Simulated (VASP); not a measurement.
# Y3GeS2 (P-3m1) in VASP: further runs

Y3GeS2 is run at these levels: PBEsol; tasks: single point.

Program: VASP 6.6.1. These are calculated values, not measurements. Logs are shortened: lines on timing, memory, paths and dates and some standing lists are left out, and cuts for length are marked.

## 1. The cell of the first run

Symmetry: P-3m1, No. 164, trigonal system. Conventional cell: a = 4.027 Å, b = 4.027 Å, c = 9.756 Å, α = 90.00°, β = 90.00°, γ = 120.00°. Y (site symmetry 3m) has 3 Ge at 2.82 Å and 3 S at 2.90 Å within 3.7 Å. Y (site symmetry -3m) has 6 S at 2.79 Å within 3.7 Å. Ge (site symmetry -3m) has 6 Y at 2.82 Å within 3.7 Å. Within 3.7 Å of S (site symmetry 3m) lie 6 Y at 2.79 to 2.90 Å.

## 2. Single point, PBEsol

The input, INCAR:

```
ALGO = Normal
EDIFF = 1E-7
ENCUT = 520
GGA = PS
ISIF = 2
ISMEAR = 1
LASPH = T
LCHARG = F
LREAL = F
LWAVE = F
NBANDS = 38
NELM = 60
PREC = Accurate
SIGMA = 0.25
```

The input, KPOINTS:

```
k-points
0
Gamma
  6 6 3
```

The input, POSCAR:

```
Y3GeS2
1.0
    4.0274900000      0.0000000000      0.0000000000
   -2.0137400000      3.4879100000      0.0000000000
    0.0000000000      0.0000000000      9.7556600000
Y Ge S
3 1 2
Direct
    0.3333333333      0.6666666667      0.1643900000
    0.6666666667      0.3333333333      0.8356100000
    0.0000000000      0.0000000000      0.5000000000
    0.0000000000      0.0000000000      0.0000000000
    0.3333333333      0.6666666667      0.6584900000
    0.6666666667      0.3333333333      0.3415100000
```

Potentials or basis: VASP PAW PBE potentials, release 64 (Y_sv, Ge_d, S).

Run with:

```
$ cat potpaw_PBE.64/Y_sv/POTCAR potpaw_PBE.64/Ge_d/POTCAR potpaw_PBE.64/S/POTCAR > POTCAR
$ mpirun -np 1 vasp_std > vasp.out
```

OUTCAR:

```text
EDIFF = 1E-7
   ENCUT = 520
   GGA = PS
   ISIF = 2
   ISMEAR = 1
   LASPH = T
   LREAL = F
   NELM = 60
   PREC = Accurate

 ion  position               nearest neighbor table
   1  0.333  0.667  0.164-   4 2.82   4 2.82   4 2.82   6 2.90   6 2.90   6 2.90   2 3.96   2 3.96
                             2 3.96   3 4.02   3 4.02   3 4.02
   2  0.667  0.333  0.836-   4 2.82   4 2.82   4 2.82   5 2.90   5 2.90   5 2.90   1 3.96   1 3.96
                             1 3.96   3 4.02   3 4.02   3 4.02
   3  0.000  0.000  0.500-   5 2.79   6 2.79   5 2.79   6 2.79   6 2.79   5 2.79   1 4.02   2 4.02
                             1 4.02   2 4.02   1 4.02   2 4.02
   4  0.000  0.000  0.000-   1 2.82   2 2.82   1 2.82   2 2.82   2 2.82   1 2.82
   5  0.333  0.667  0.658-   3 2.79   3 2.79   3 2.79   2 2.90   2 2.90   2 2.90
   6  0.667  0.333  0.342-   3 2.79   3 2.79   3 2.79   1 2.90   1 2.90   1 2.90

  LATTYP: Found a hexagonal cell.
 ALAT       =     4.0274900000
 C/A-ratio  =     2.4222679634

  Lattice vectors:

 A1 = (   4.0274900000,   0.0000000000,   0.0000000000)
 A2 = (  -2.0137400000,   3.4879100000,   0.0000000000)
 A3 = (   0.0000000000,   0.0000000000,   9.7556600000)

Analysis of symmetry for initial positions (statically):
=====================================================================
 Subroutine PRICEL returns:
 Original cell was already a primitive cell.

 Routine SETGRP: Setting up the symmetry group for a
 hexagonal supercell.

 Subroutine GETGRP returns: Found 12 space group operations
 (whereof 12 operations were pure point group operations)
 out of a pool of 24 trial point group operations.

The static configuration has the point symmetry D_3d.

Analysis of symmetry for dynamics (positions and initial velocities):
=====================================================================
 Subroutine PRICEL returns:
 Original cell was already a primitive cell.

 Routine SETGRP: Setting up the symmetry group for a
 hexagonal supercell.

 Subroutine GETGRP returns: Found 12 space group operations
 (whereof 12 operations were pure point group operations)
 out of a pool of 24 trial point group operations.

The dynamic configuration has the point symmetry D_3d.

 Subroutine INISYM returns: Found 12 space group operations
 (whereof 12 operations are pure point group operations),
 and found     1 'primitive' translations

----------------------------------------------------------------------------------------

                                     Primitive cell

  volume of cell :     137.0429

  direct lattice vectors                    reciprocal lattice vectors
     4.027490000  0.000000000  0.000000000     0.248293602  0.143351967  0.000000000
    -2.013740000  3.487910000  0.000000000     0.000000000  0.286704645  0.000000000
     0.000000000  0.000000000  9.755660000     0.000000000  0.000000000  0.102504597

  length of vectors
     4.027490000  4.027488666  9.755660000     0.286704551  0.286704645  0.102504597

  position of ions in fractional coordinates (direct lattice)
     0.333333333  0.666666667  0.164390000
     0.666666667  0.333333333  0.835610000
     0.000000000  0.000000000  0.500000000
     0.000000000  0.000000000  0.000000000
     0.333333333  0.666666667  0.658490000
     0.666666667  0.333333333  0.341510000

  ion indices of the primitive-cell ions
   primitive index   ion index
                 1           1
                 2           2
                 3           3
                 4           4
                 5           5
                 6           6

----------------------------------------------------------------------------------------

 KPOINTS: k-points

Automatic generation of k-mesh.
 Grid dimensions read from file:
 generate k-points for:    6    6    3

 Generating k-lattice:

  Cartesian coordinates                     Fractional coordinates (reciprocal lattice)
     0.041382267  0.023891994  0.000000000     0.166666667  0.000000000  0.000000000
     0.000000000  0.047784108  0.000000000     0.000000000  0.166666667  0.000000000
     0.000000000  0.000000000  0.034168199     0.000000000  0.000000000  0.333333333

  Length of vectors
     0.047784092  0.047784108  0.034168199

  Shift w.r.t. Gamma in fractional coordinates (k-lattice)
     0.000000000  0.000000000  0.000000000

 Subroutine IBZKPT returns following result:
 ===========================================

 Found     17 irreducible k-points:

 Following reciprocal coordinates:
            Coordinates               Weight
  0.000000  0.000000  0.000000      1.000000
  0.166667 -0.000000  0.000000      6.000000
  0.333333 -0.000000  0.000000      6.000000
  0.500000 -0.000000  0.000000      3.000000
  0.166667  0.166667  0.000000      6.000000
  0.333333  0.166667  0.000000     12.000000
[... 9 lines left out ...]
 -0.166667  0.500000  0.333333     12.000000
  0.333333  0.333333  0.333333      4.000000
   k-points           NKPTS =     17   k-points in BZ     NKDIM =     17   number of bands    NBANDS=     38
   number of dos      NEDOS =    301   number of ions     NIONS =      6
   total plane-waves  NPLWV =  72000
   dimension x,y,z NGX =    30 NGY =   30 NGZ =   80
   dimension x,y,z NGXF=    60 NGYF=   60 NGZF=  160
   ions per type =               3   1   2
   NGX,Y,Z   is equivalent  to a cutoff of  12.38, 12.38, 13.63 a.u.
   NGXF,Y,Z  is equivalent  to a cutoff of  24.77, 24.77, 27.27 a.u.
 SYSTEM =  unknown system
   PREC   = accura    normal or accurate (medium, high low for compatibility)
   ISTART =      0    job   : 0-new  1-cont  2-samecut
   ICHARG =      2    charge: 1-file 2-atom 10-const
   ISPIN  =      1    spin polarized calculation?
   LNONCOLLINEAR =      F non collinear calculations
   LSORBIT =      F    spin-orbit coupling
   LASPH  =      T    aspherical Exc in radial PAW
   ENCUT  =  520.0 eV  38.22 Ry    6.18 a.u.   7.49  7.49 18.14*2*pi/ulx,y,z
   NELM   =     60;   NELMIN=  2; NELMDL= -5     # of ELM steps
   EDIFF  = 0.1E-06   stopping-criterion for ELM
   LREAL  =      F    real-space projection
   EDIFFG = 0.1E-05   stopping-criterion for IOM
   NSW    =      0    number of steps for IOM
   IBRION =     -1    ionic relax: 0-MD 1-quasi-New 2-CG
   NFREE  =      0    steps in history (QN), initial steepest desc. (CG)
   ISIF   =      2    stress and relaxation
   ISYM   =      2    0-nonsym 1-usesym 2-fastsym
   POTIM  = 0.5000    time-step for ionic-motion
   TEBEG  =    0.0;   TEEND  =   0.0 temperature during run
   PSTRESS=    0.0 pullay stress
   NELECT =      59.0000    total number of electrons
   NUPDOWN=      -1.0000    fix difference up-down
   EMIN   =  10.00;   EMAX   =-10.00  energy-range for DOS
   EFERMI =   0.00;   METHOD = LEGACY
   ISMEAR =     1;   SIGMA  =   0.25  broadening in eV -4-tet -1-fermi 0-gaus
   EFERMI_NEDOS =   21; number of points for ismear=-14 and -15
   IALGO  =     38    algorithm
   IMIX   =      4    mixing-type and parameters
     AMIX     =   0.40;   BMIX     =  1.00
     AMIX_MAG =   1.60;   BMIX_MAG =  1.00
  volume/ion in A,a.u.               =      22.84       154.14
  Fermi-wavevector in a.u.,A,eV,Ry     =   1.236156  2.335997 20.790822  1.528082
  Thomas-Fermi vector in A             =   2.370776
   LORBIT       =      0    0 simple, 1 ext, 2 COOP (PROOUT), +10 PAW based schemes
   GGA     = PS    functional components
   LHFCALC =     F    Hartree Fock is set to
   AEXX    =    0.0000 exact exchange contribution
   IVDW    =     0    specifies the selected vdW correction
   LEPSILON=     F    determine dielectric tensor
   LRPA    =     F    only Hartree local field effects (RPA)
 non-spin polarized calculation
 Methfessel and Paxton  Order N= 1 SIGMA  =   0.25
  energy-cutoff  :      520.00
  volume of cell :      137.04
 maximum number of plane-waves:      3715
 NGX is ok and might be reduce to    30
   NGX = 15   NGY = 15   NGZ = 37

 number of electron      59.0000009 magnetization

 Free energy of the ion-electron system (eV)
  ---------------------------------------------------
  ext. energy  EPLUGINS =         0.00000000
  ---------------------------------------------------
  free energy    TOTEN  =       -44.49890316 eV

  energy without entropy =      -44.50370199  energy(sigma->0) =      -44.50050277

 E-fermi :   5.2260     XC(G=0): -10.3710

 val. band max:        5.1819294298   @ k =   0.3333   0.1667   0.3333
 cond. band min:       5.2308666346   @ k =   0.0000   0.0000   0.0000
 fundamental gap:      0.0489372048
 Fermi energy:         5.2259888229

 k-point     1 :       0.0000    0.0000    0.0000
  band No.  band energies     occupation
      1     -38.3250      2.00000
      2     -37.2344      2.00000
      3     -37.2244      2.00000
      4     -18.4386      2.00000
      5     -18.3037      2.00000
      6     -18.3037      2.00000
[... 30 lines left out ...]
     37       7.4772     -0.00000
     38       7.4831     -0.00000

 k-point     2 :       0.1667   -0.0000    0.0000
  band No.  band energies     occupation
      1     -38.3222      2.00000
      2     -37.2310      2.00000
      3     -37.2223      2.00000
      4     -18.4236      2.00000
      5     -18.3589      2.00000
      6     -18.3147      2.00000
[... 30 lines left out ...]
     37       7.5317     -0.00000
     38       8.1792     -0.00000

 k-point     3 :       0.3333   -0.0000    0.0000
  band No.  band energies     occupation
      1     -38.3164      2.00000
      2     -37.2240      2.00000
      3     -37.2185      2.00000
      4     -18.4672      2.00000
      5     -18.3911      2.00000
      6     -18.3365      2.00000
[... 30 lines left out ...]
     37       8.2430     -0.00000
[... 494 lines left out ...]
 k-point    16 :      -0.1667    0.5000    0.3333
  band No.  band energies     occupation
      1     -38.3135      2.00000
      2     -37.2200      2.00000
      3     -37.2170      2.00000
      4     -18.4902      2.00000
      5     -18.3805      2.00000
      6     -18.3721      2.00000
[... 30 lines left out ...]
     37       8.6299     -0.00000
     38       8.8378     -0.00000

 k-point    17 :       0.3333    0.3333    0.3333
  band No.  band energies     occupation
      1     -38.3121      2.00000
      2     -37.2172      2.00000
      3     -37.2172      2.00000
      4     -18.4495      2.00000
      5     -18.4495      2.00000
      6     -18.3682      2.00000
[... 30 lines left out ...]
     37       8.5907     -0.00000
     38       8.8341     -0.00000

------------------------ aborting loop because EDIFF is reached ----------------------------------------

  FORCE on cell =-STRESS in cart. coord.  units (eV):
  Direction    XX          YY          ZZ          XY          YZ          ZX
  --------------------------------------------------------------------------------------
  -------------------------------------------------------------------------------------
  Total       -2.6601556     -2.6601576     -2.9148534     -0.0000038     -0.0000000      0.0000000
  in kB      -31.1000596    -31.1000836    -34.0777487     -0.0000446     -0.0000000      0.0000000
  external PRESSURE =     -32.0926306 kB  Pullay stress =       0.0000000 kB

 VOLUME and BASIS-vectors are now :
 -----------------------------------------------------------------------------
  energy-cutoff  :      520.00
  volume of cell :      137.04
      direct lattice vectors                 reciprocal lattice vectors
     4.027490000  0.000000000  0.000000000     0.248293602  0.143351967  0.000000000
    -2.013740000  3.487910000  0.000000000     0.000000000  0.286704645  0.000000000
     0.000000000  0.000000000  9.755660000     0.000000000  0.000000000  0.102504597

 POSITION                                       TOTAL-FORCE (eV/Angst)
 -----------------------------------------------------------------------------------
      0.00000      2.32527      1.60373        -0.000000      0.000000      0.111111
      2.01375      1.16264      8.15193         0.000000     -0.000000     -0.111111
      0.00000      0.00000      4.87783         0.000000      0.000000      0.000000
      0.00000      0.00000      0.00000         0.000000      0.000000      0.000000
      0.00000      2.32527      6.42400         0.000000      0.000000      0.054178
      2.01375      1.16264      3.33166        -0.000000      0.000000     -0.054178
 -----------------------------------------------------------------------------------
    total drift:                               -0.000000      0.000000      0.000000

  FREE ENERGIE OF THE ION-ELECTRON SYSTEM (eV)
  ---------------------------------------------------
  free  energy   TOTEN  =       -44.4989031570 eV

  energy  without entropy=      -44.5037019915  energy(sigma->0) =      -44.50050277
```

It took 4.8 min on 1 thread of Intel Xeon 8259CL, shared host; peak memory 0.31 GiB.

Results:

* Free energy: -44.4989 eV
* Pressure: -3.2 GPa
* Largest force: 0.111 eV/Å
* Band gap on the k mesh: zero (an odd number of electrons rules out a gap without spin polarisation)

Forces in eV/Å, atoms in the order of the input:
```
Y    0.000  0.000  0.111
Y    0.000  0.000 -0.111
Y    0.000  0.000  0.000
Ge   0.000  0.000  0.000
S    0.000  0.000  0.054
S    0.000  0.000 -0.054
```

Levels at points of the mesh, in eV from the Fermi level:
| k point | band 26 | band 27 | band 28 | band 29 | band 30 | band 31 | band 32 | band 33 | band 34 | band 35 |
| --- | --- | --- | --- | --- | --- | --- | --- | --- | --- | --- |
| (0.00, 0.00, 0.00) | -3.57 | -1.15 | 0.00 | 0.00 | 0.43 | 0.43 | 0.54 | 1.33 | 1.43 | 1.43 |
| (0.50, 0.00, 0.00) | -4.05 | -2.22 | -1.34 | -1.22 | -0.37 | 1.38 | 1.72 | 2.38 | 2.53 | 2.87 |

Caveat: the cell stands under tension; so wide a smearing shifts energies and pressures; the PAW data sets were made with another functional, which shifts forces and pressure a little.

## 3. Single point, PBEsol

The input, INCAR:

```
SYSTEM = Y3GeS2
ALGO = Normal
EDIFF = 1E-7
ENCUT = 520
GGA = PS
ISIF = 2
ISMEAR = 1
LASPH = .True.
LCHARG = .False.
LREAL = .False.
LWAVE = .False.
NBANDS = 38
NELM = 100
PREC = Accurate
SIGMA = 0.15
```

The input, KPOINTS:

```
k-points
0
Gamma
  6 6 3
  0 0 0
```

POSCAR is that of step 2.

Potentials or basis: VASP PAW PBE potentials, release 64 (Y_sv, Ge_d, S).

Run with:

```
$ cat potpaw_PBE.64/Y_sv/POTCAR potpaw_PBE.64/Ge_d/POTCAR potpaw_PBE.64/S/POTCAR > POTCAR
$ mpirun -np 1 vasp_std > vasp.out
```

Wall time 3.4 min (1 thread of Intel Xeon 8259CL, shared host); peak memory 0.32 GiB.

It converged, with:

- Free energy: -44.4988 eV
- Pressure: -3.2 GPa
- Largest force: 0.149 eV/Å
- Band gap on the k mesh: zero (an odd number of electrons rules out a gap without spin polarisation)

Forces on the atoms (eV/Å):
```
Y    0.000  0.000  0.149
Y    0.000  0.000 -0.149
Y    0.000  0.000  0.000
Ge   0.000  0.000  0.000
S    0.000  0.000  0.060
S    0.000  0.000 -0.060
```

Stress tensor (GPa, compression positive):
```
-3.18  0.00  0.00
 0.00 -3.18  0.00
 0.00  0.00 -3.29
```

Levels at points of the mesh, in eV from the Fermi level:
| k point | band 27 | band 28 | band 29 | band 30 | band 31 | band 32 | band 33 | band 34 |
| --- | --- | --- | --- | --- | --- | --- | --- | --- |
| (0.00, 0.00, 0.00) | -1.13 | 0.02 | 0.02 | 0.46 | 0.46 | 0.57 | 1.36 | 1.46 |
| (0.50, 0.00, 0.00) | -2.20 | -1.31 | -1.20 | -0.36 | 1.41 | 1.75 | 2.41 | 2.57 |

Caveat: the cell stands under tension; the PAW data sets were made with another functional, which shifts forces and pressure a little.

[end of part 1 of 2]

The gap in the log of VASP goes by the Fermi energy; the results here count the filled bands.